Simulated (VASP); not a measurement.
# BaReO3 (Pm-3m) in VASP: single point with PBEsol

Aim: the single point of BaReO3 with PBEsol.

All numbers are computed with VASP 6.6.1; they aren't measurements. Logs are shortened: lines on timing, memory, paths and dates and some standing lists are left out, and cuts for length are marked.

## Step 1: The cell of the first run

Symmetry: Pm-3m, No. 221, cubic system. The conventional cell has a = 3.848 Å, b = 3.848 Å, c = 3.848 Å, α = 90.00°, β = 90.00°, γ = 90.00°. Ba (site symmetry m-3m) has 12 O at 2.72 Å and 8 Re at 3.33 Å within 3.6 Å. Within 2.6 Å of Re (site symmetry m-3m) lie 6 O at 1.92 Å. Within 2.6 Å of O (site symmetry 4/mmm) lie 2 Re at 1.92 Å.

## Step 2: Single point, PBEsol

File INCAR:

```
SYSTEM = BaReO3
PREC = Accurate
ENCUT = 700
EDIFF = 1E-6
ISMEAR = -1
SIGMA = 0.1
LREAL = .FALSE.
LASPH = .TRUE.
NELM = 120
ALGO = Normal
ISIF = 2
LWAVE = .FALSE.
LCHARG = .TRUE.
GGA = PS
LELF = .TRUE.
LVHAR = .TRUE.
NBANDS = 30
GGA_COMPAT = .FALSE.
```

File KPOINTS:

```
regular mesh
0
G
  6 6 6
  0 0 0
```

File POSCAR:

```
BaReO3
1.0
    3.8484027549      0.0000000000      0.0000000000
    0.0000000000      3.8484027549      0.0000000000
    0.0000000000      0.0000000000      3.8484027549
Ba Re O
1 1 3
Direct
    0.0000000000      0.0000000000      0.0000000000
    0.5000000000      0.5000000000      0.5000000000
    0.5000000000      0.5000000000      0.0000000000
    0.5000000000      0.0000000000      0.5000000000
    0.0000000000      0.5000000000      0.5000000000
```

Potentials or basis: VASP PAW PBE potentials, release 64 (Ba_sv, Re_sv_GW, O).

Command:

```sh
$ cat potpaw_PBE.64/Ba_sv/POTCAR potpaw_PBE.64/Re_sv_GW/POTCAR potpaw_PBE.64/O/POTCAR > POTCAR
$ mpirun -np 1 vasp_std > vasp.out
```

OUTCAR:

```text
SYSTEM = BaReO3
   PREC = Accurate
   ENCUT = 700
   EDIFF = 1E-6
   ISMEAR = -1
   LREAL = .FALSE.
   LASPH = .TRUE.
   NELM = 120
   ISIF = 2
   GGA = PS

 ion  position               nearest neighbor table
   1  0.000  0.000  0.000-   3 2.72   4 2.72   5 2.72   4 2.72   5 2.72   3 2.72   5 2.72   5 2.72
                             3 2.72   4 2.72   4 2.72   3 2.72   2 3.33   2 3.33   2 3.33   2 3.33
   2  0.500  0.500  0.500-   3 1.92   4 1.92   5 1.92   3 1.92   4 1.92   5 1.92   1 3.33   1 3.33
                             1 3.33   1 3.33   1 3.33   1 3.33   1 3.33   1 3.33
   3  0.500  0.500  0.000-   2 1.92   2 1.92   1 2.72   1 2.72   1 2.72   1 2.72
   4  0.500  0.000  0.500-   2 1.92   2 1.92   1 2.72   1 2.72   1 2.72   1 2.72
   5  0.000  0.500  0.500-   2 1.92   2 1.92   1 2.72   1 2.72   1 2.72   1 2.72

  LATTYP: Found a simple cubic cell.
 ALAT       =     3.8484027549

  Lattice vectors:

 A1 = (   3.8484027549,   0.0000000000,   0.0000000000)
 A2 = (   0.0000000000,   3.8484027549,   0.0000000000)
 A3 = (   0.0000000000,   0.0000000000,   3.8484027549)

Analysis of symmetry for initial positions (statically):
=====================================================================
 Subroutine PRICEL returns:
 Original cell was already a primitive cell.

 Routine SETGRP: Setting up the symmetry group for a
 simple cubic supercell.

 Subroutine GETGRP returns: Found 48 space group operations
 (whereof 48 operations were pure point group operations)
 out of a pool of 48 trial point group operations.

The static configuration has the point symmetry O_h .

Analysis of symmetry for dynamics (positions and initial velocities):
=====================================================================
 Subroutine PRICEL returns:
 Original cell was already a primitive cell.

 Routine SETGRP: Setting up the symmetry group for a
 simple cubic supercell.

 Subroutine GETGRP returns: Found 48 space group operations
 (whereof 48 operations were pure point group operations)
 out of a pool of 48 trial point group operations.

The dynamic configuration has the point symmetry O_h .

 Subroutine INISYM returns: Found 48 space group operations
 (whereof 48 operations are pure point group operations),
 and found     1 'primitive' translations

----------------------------------------------------------------------------------------

                                     Primitive cell

  volume of cell :      56.9956

  direct lattice vectors                    reciprocal lattice vectors
     3.848402755  0.000000000  0.000000000     0.259848063  0.000000000  0.000000000
     0.000000000  3.848402755  0.000000000     0.000000000  0.259848063  0.000000000
     0.000000000  0.000000000  3.848402755     0.000000000  0.000000000  0.259848063

  length of vectors
     3.848402755  3.848402755  3.848402755     0.259848063  0.259848063  0.259848063

  position of ions in fractional coordinates (direct lattice)
     0.000000000  0.000000000  0.000000000
     0.500000000  0.500000000  0.500000000
     0.500000000  0.500000000  0.000000000
     0.500000000  0.000000000  0.500000000
     0.000000000  0.500000000  0.500000000

  ion indices of the primitive-cell ions
   primitive index   ion index
                 1           1
                 2           2
                 3           3
                 4           4
                 5           5

----------------------------------------------------------------------------------------

 KPOINTS: regular mesh

Automatic generation of k-mesh.
 Grid dimensions read from file:
 generate k-points for:    6    6    6

 Generating k-lattice:

  Cartesian coordinates                     Fractional coordinates (reciprocal lattice)
     0.043308010  0.000000000  0.000000000     0.166666667  0.000000000  0.000000000
     0.000000000  0.043308010  0.000000000     0.000000000  0.166666667  0.000000000
     0.000000000  0.000000000  0.043308010     0.000000000  0.000000000  0.166666667

  Length of vectors
     0.043308010  0.043308010  0.043308010

  Shift w.r.t. Gamma in fractional coordinates (k-lattice)
     0.000000000  0.000000000  0.000000000

 Subroutine IBZKPT returns following result:
 ===========================================

 Found     20 irreducible k-points:

 Following reciprocal coordinates:
            Coordinates               Weight
  0.000000  0.000000  0.000000      1.000000
  0.166667  0.000000  0.000000      6.000000
  0.333333  0.000000  0.000000      6.000000
  0.500000  0.000000  0.000000      3.000000
  0.166667  0.166667  0.000000     12.000000
  0.333333  0.166667  0.000000     24.000000
[... 12 lines left out ...]
  0.500000  0.500000  0.333333      6.000000
  0.500000  0.500000  0.500000      1.000000
   k-points           NKPTS =     20   k-points in BZ     NKDIM =     20   number of bands    NBANDS=     30
   number of dos      NEDOS =    301   number of ions     NIONS =      5
   total plane-waves  NPLWV =  46656
   dimension x,y,z NGX =    36 NGY =   36 NGZ =   36
   dimension x,y,z NGXF=    72 NGYF=   72 NGZF=   72
   ions per type =               1   1   3
   NGX,Y,Z   is equivalent  to a cutoff of  15.55, 15.55, 15.55 a.u.
   NGXF,Y,Z  is equivalent  to a cutoff of  31.10, 31.10, 31.10 a.u.
 SYSTEM =  BaReO3
   PREC   = accura    normal or accurate (medium, high low for compatibility)
   ISTART =      0    job   : 0-new  1-cont  2-samecut
   ICHARG =      2    charge: 1-file 2-atom 10-const
   ISPIN  =      1    spin polarized calculation?
   LNONCOLLINEAR =      F non collinear calculations
   LSORBIT =      F    spin-orbit coupling
   LASPH  =      T    aspherical Exc in radial PAW
   ENCUT  =  700.0 eV  51.45 Ry    7.17 a.u.   8.30  8.30  8.30*2*pi/ulx,y,z
   NELM   =    120;   NELMIN=  2; NELMDL= -5     # of ELM steps
   EDIFF  = 0.1E-05   stopping-criterion for ELM
   LREAL  =      F    real-space projection
   EDIFFG = 0.1E-04   stopping-criterion for IOM
   NSW    =      0    number of steps for IOM
   IBRION =     -1    ionic relax: 0-MD 1-quasi-New 2-CG
   NFREE  =      0    steps in history (QN), initial steepest desc. (CG)
   ISIF   =      2    stress and relaxation
   ISYM   =      2    0-nonsym 1-usesym 2-fastsym
   POTIM  = 0.5000    time-step for ionic-motion
   TEBEG  =    0.0;   TEEND  =   0.0 temperature during run
   PSTRESS=    0.0 pullay stress
   NELECT =      43.0000    total number of electrons
   NUPDOWN=      -1.0000    fix difference up-down
   EMIN   =  10.00;   EMAX   =-10.00  energy-range for DOS
   EFERMI =   0.00;   METHOD = LEGACY
   ISMEAR =    -1;   SIGMA  =   0.10  broadening in eV -4-tet -1-fermi 0-gaus
   EFERMI_NEDOS =   21; number of points for ismear=-14 and -15
   IALGO  =     38    algorithm
   IMIX   =      4    mixing-type and parameters
     AMIX     =   0.40;   BMIX     =  1.00
     AMIX_MAG =   1.60;   BMIX_MAG =  1.00
  volume/ion in A,a.u.               =      11.40        76.93
  Fermi-wavevector in a.u.,A,eV,Ry     =   1.490335  2.816324 30.219864  2.221097
  Thomas-Fermi vector in A             =   2.603130
   LORBIT       =      0    0 simple, 1 ext, 2 COOP (PROOUT), +10 PAW based schemes
   GGA     = PS    functional components
   LHFCALC =     F    Hartree Fock is set to
   AEXX    =    0.0000 exact exchange contribution
   IVDW    =     0    specifies the selected vdW correction
   LEPSILON=     F    determine dielectric tensor
   LRPA    =     F    only Hartree local field effects (RPA)
 non-spin polarized calculation
  energy-cutoff  :      700.00
  volume of cell :       57.00
 maximum number of plane-waves:      2440
 NGX is ok and might be reduce to    36
   NGX = 17   NGY = 17   NGZ = 17

 number of electron      43.0000002 magnetization

 Free energy of the ion-electron system (eV)
  ---------------------------------------------------
  ext. energy  EPLUGINS =         0.00000000
  ---------------------------------------------------
  free energy    TOTEN  =       -42.57720546 eV

  energy without entropy =      -42.49227997  energy(sigma->0) =      -42.53474271

 E-fermi :   9.0879     XC(G=0): -12.6222

 val. band max:        9.0383546510   @ k =   0.3333   0.3333   0.1667
 cond. band min:       9.1518407914   @ k =   0.3333   0.3333   0.1667
 fundamental gap:      0.1134861404
 Fermi energy:         9.0878752606

 k-point     1 :       0.0000    0.0000    0.0000
  band No.  band energies     occupation
      1     -72.8376      2.00000
      2     -34.7116      2.00000
      3     -34.7116      2.00000
      4     -34.7116      2.00000
      5     -19.1232      2.00000
      6     -12.4736      2.00000
[... 22 lines left out ...]
     29      15.0512      0.00000
     30      15.0512      0.00000

 k-point     2 :       0.1667    0.0000    0.0000
  band No.  band energies     occupation
      1     -72.8385      2.00000
      2     -34.7251      2.00000
      3     -34.7109      2.00000
      4     -34.7109      2.00000
      5     -19.0586      2.00000
      6     -12.5511      2.00000
[... 22 lines left out ...]
     29      14.7356      0.00000
     30      15.3272      0.00000

 k-point     3 :       0.3333    0.0000    0.0000
  band No.  band energies     occupation
      1     -72.8379      2.00000
      2     -34.7518      2.00000
      3     -34.7096      2.00000
      4     -34.7096      2.00000
      5     -18.9230      2.00000
      6     -12.8412      2.00000
[... 22 lines left out ...]
     29      15.6890      0.00000
     30      15.6890      0.00000

 k-point     4 :       0.5000    0.0000    0.0000
  band No.  band energies     occupation
      1     -72.8378      2.00000
      2     -34.7650      2.00000
      3     -34.7089      2.00000
      4     -34.7089      2.00000
      5     -18.8515      2.00000
      6     -13.0019      2.00000
[... 484 lines left out ...]
     29      16.2971      0.00000
     30      16.9818      0.00000

 k-point    19 :       0.5000    0.5000    0.3333
  band No.  band energies     occupation
      1     -72.8371      2.00000
      2     -34.7591      2.00000
      3     -34.7591      2.00000
      4     -34.7454      2.00000
      5     -18.6206      2.00000
      6     -11.4194      2.00000
[... 22 lines left out ...]
     29      16.8010      0.00000
     30      17.6001      0.00000

 k-point    20 :       0.5000    0.5000    0.5000
  band No.  band energies     occupation
      1     -72.8382      2.00000
      2     -34.7583      2.00000
      3     -34.7583      2.00000
      4     -34.7583      2.00000
      5     -18.5897      2.00000
      6     -11.0580      2.00000
[... 22 lines left out ...]
     29      17.6045      0.00000
     30      17.6045      0.00000

------------------------ aborting loop because EDIFF is reached ----------------------------------------

  FORCE on cell =-STRESS in cart. coord.  units (eV):
  Direction    XX          YY          ZZ          XY          YZ          ZX
  --------------------------------------------------------------------------------------
  -------------------------------------------------------------------------------------
  Total       11.5431310     11.5431310     11.5431310     -0.0000000     -0.0000000      0.0000000
  in kB      324.4835299    324.4835299    324.4835299     -0.0000000     -0.0000000      0.0000000
  external PRESSURE =     324.4835299 kB  Pullay stress =       0.0000000 kB

 VOLUME and BASIS-vectors are now :
 -----------------------------------------------------------------------------
  energy-cutoff  :      700.00
  volume of cell :       57.00
      direct lattice vectors                 reciprocal lattice vectors
     3.848402755  0.000000000  0.000000000     0.259848063  0.000000000  0.000000000
     0.000000000  3.848402755  0.000000000     0.000000000  0.259848063  0.000000000
     0.000000000  0.000000000  3.848402755     0.000000000  0.000000000  0.259848063

 POSITION                                       TOTAL-FORCE (eV/Angst)
 -----------------------------------------------------------------------------------
      0.00000      0.00000      0.00000         0.000000      0.000000      0.000000
      1.92420      1.92420      1.92420         0.000000      0.000000      0.000000
      1.92420      1.92420      0.00000         0.000000      0.000000      0.000000
      1.92420      0.00000      1.92420         0.000000      0.000000      0.000000
      0.00000      1.92420      1.92420         0.000000      0.000000      0.000000
 -----------------------------------------------------------------------------------
    total drift:                                0.000000      0.000000      0.000000

  FREE ENERGIE OF THE ION-ELECTRON SYSTEM (eV)
  ---------------------------------------------------
  free  energy   TOTEN  =       -42.5772054562 eV

  energy  without entropy=      -42.4922799668  energy(sigma->0) =      -42.53474271
```

It took 3 min on 1 thread of Intel Xeon Platinum 8559C (Emerald Rapids), shared host; peak memory 0.25 GiB.

What came out:

```yaml
Free_energy: -42.5772 eV
Pressure: 32.4 GPa
Band_gap_on_the_k_mesh: zero (an odd number of electrons rules out a gap without spin polarisation)
```

Caveat: the cell stands under pressure; the PAW data sets were made with another functional, which shifts forces and pressure a little; spin-orbit coupling is left out, which moves the levels of the heavy elements; an odd number of electrons without spin polarisation forces a metal; a magnetic or distorted state may lie lower.

The gap in the log of VASP goes by the Fermi energy; the results here count the filled bands.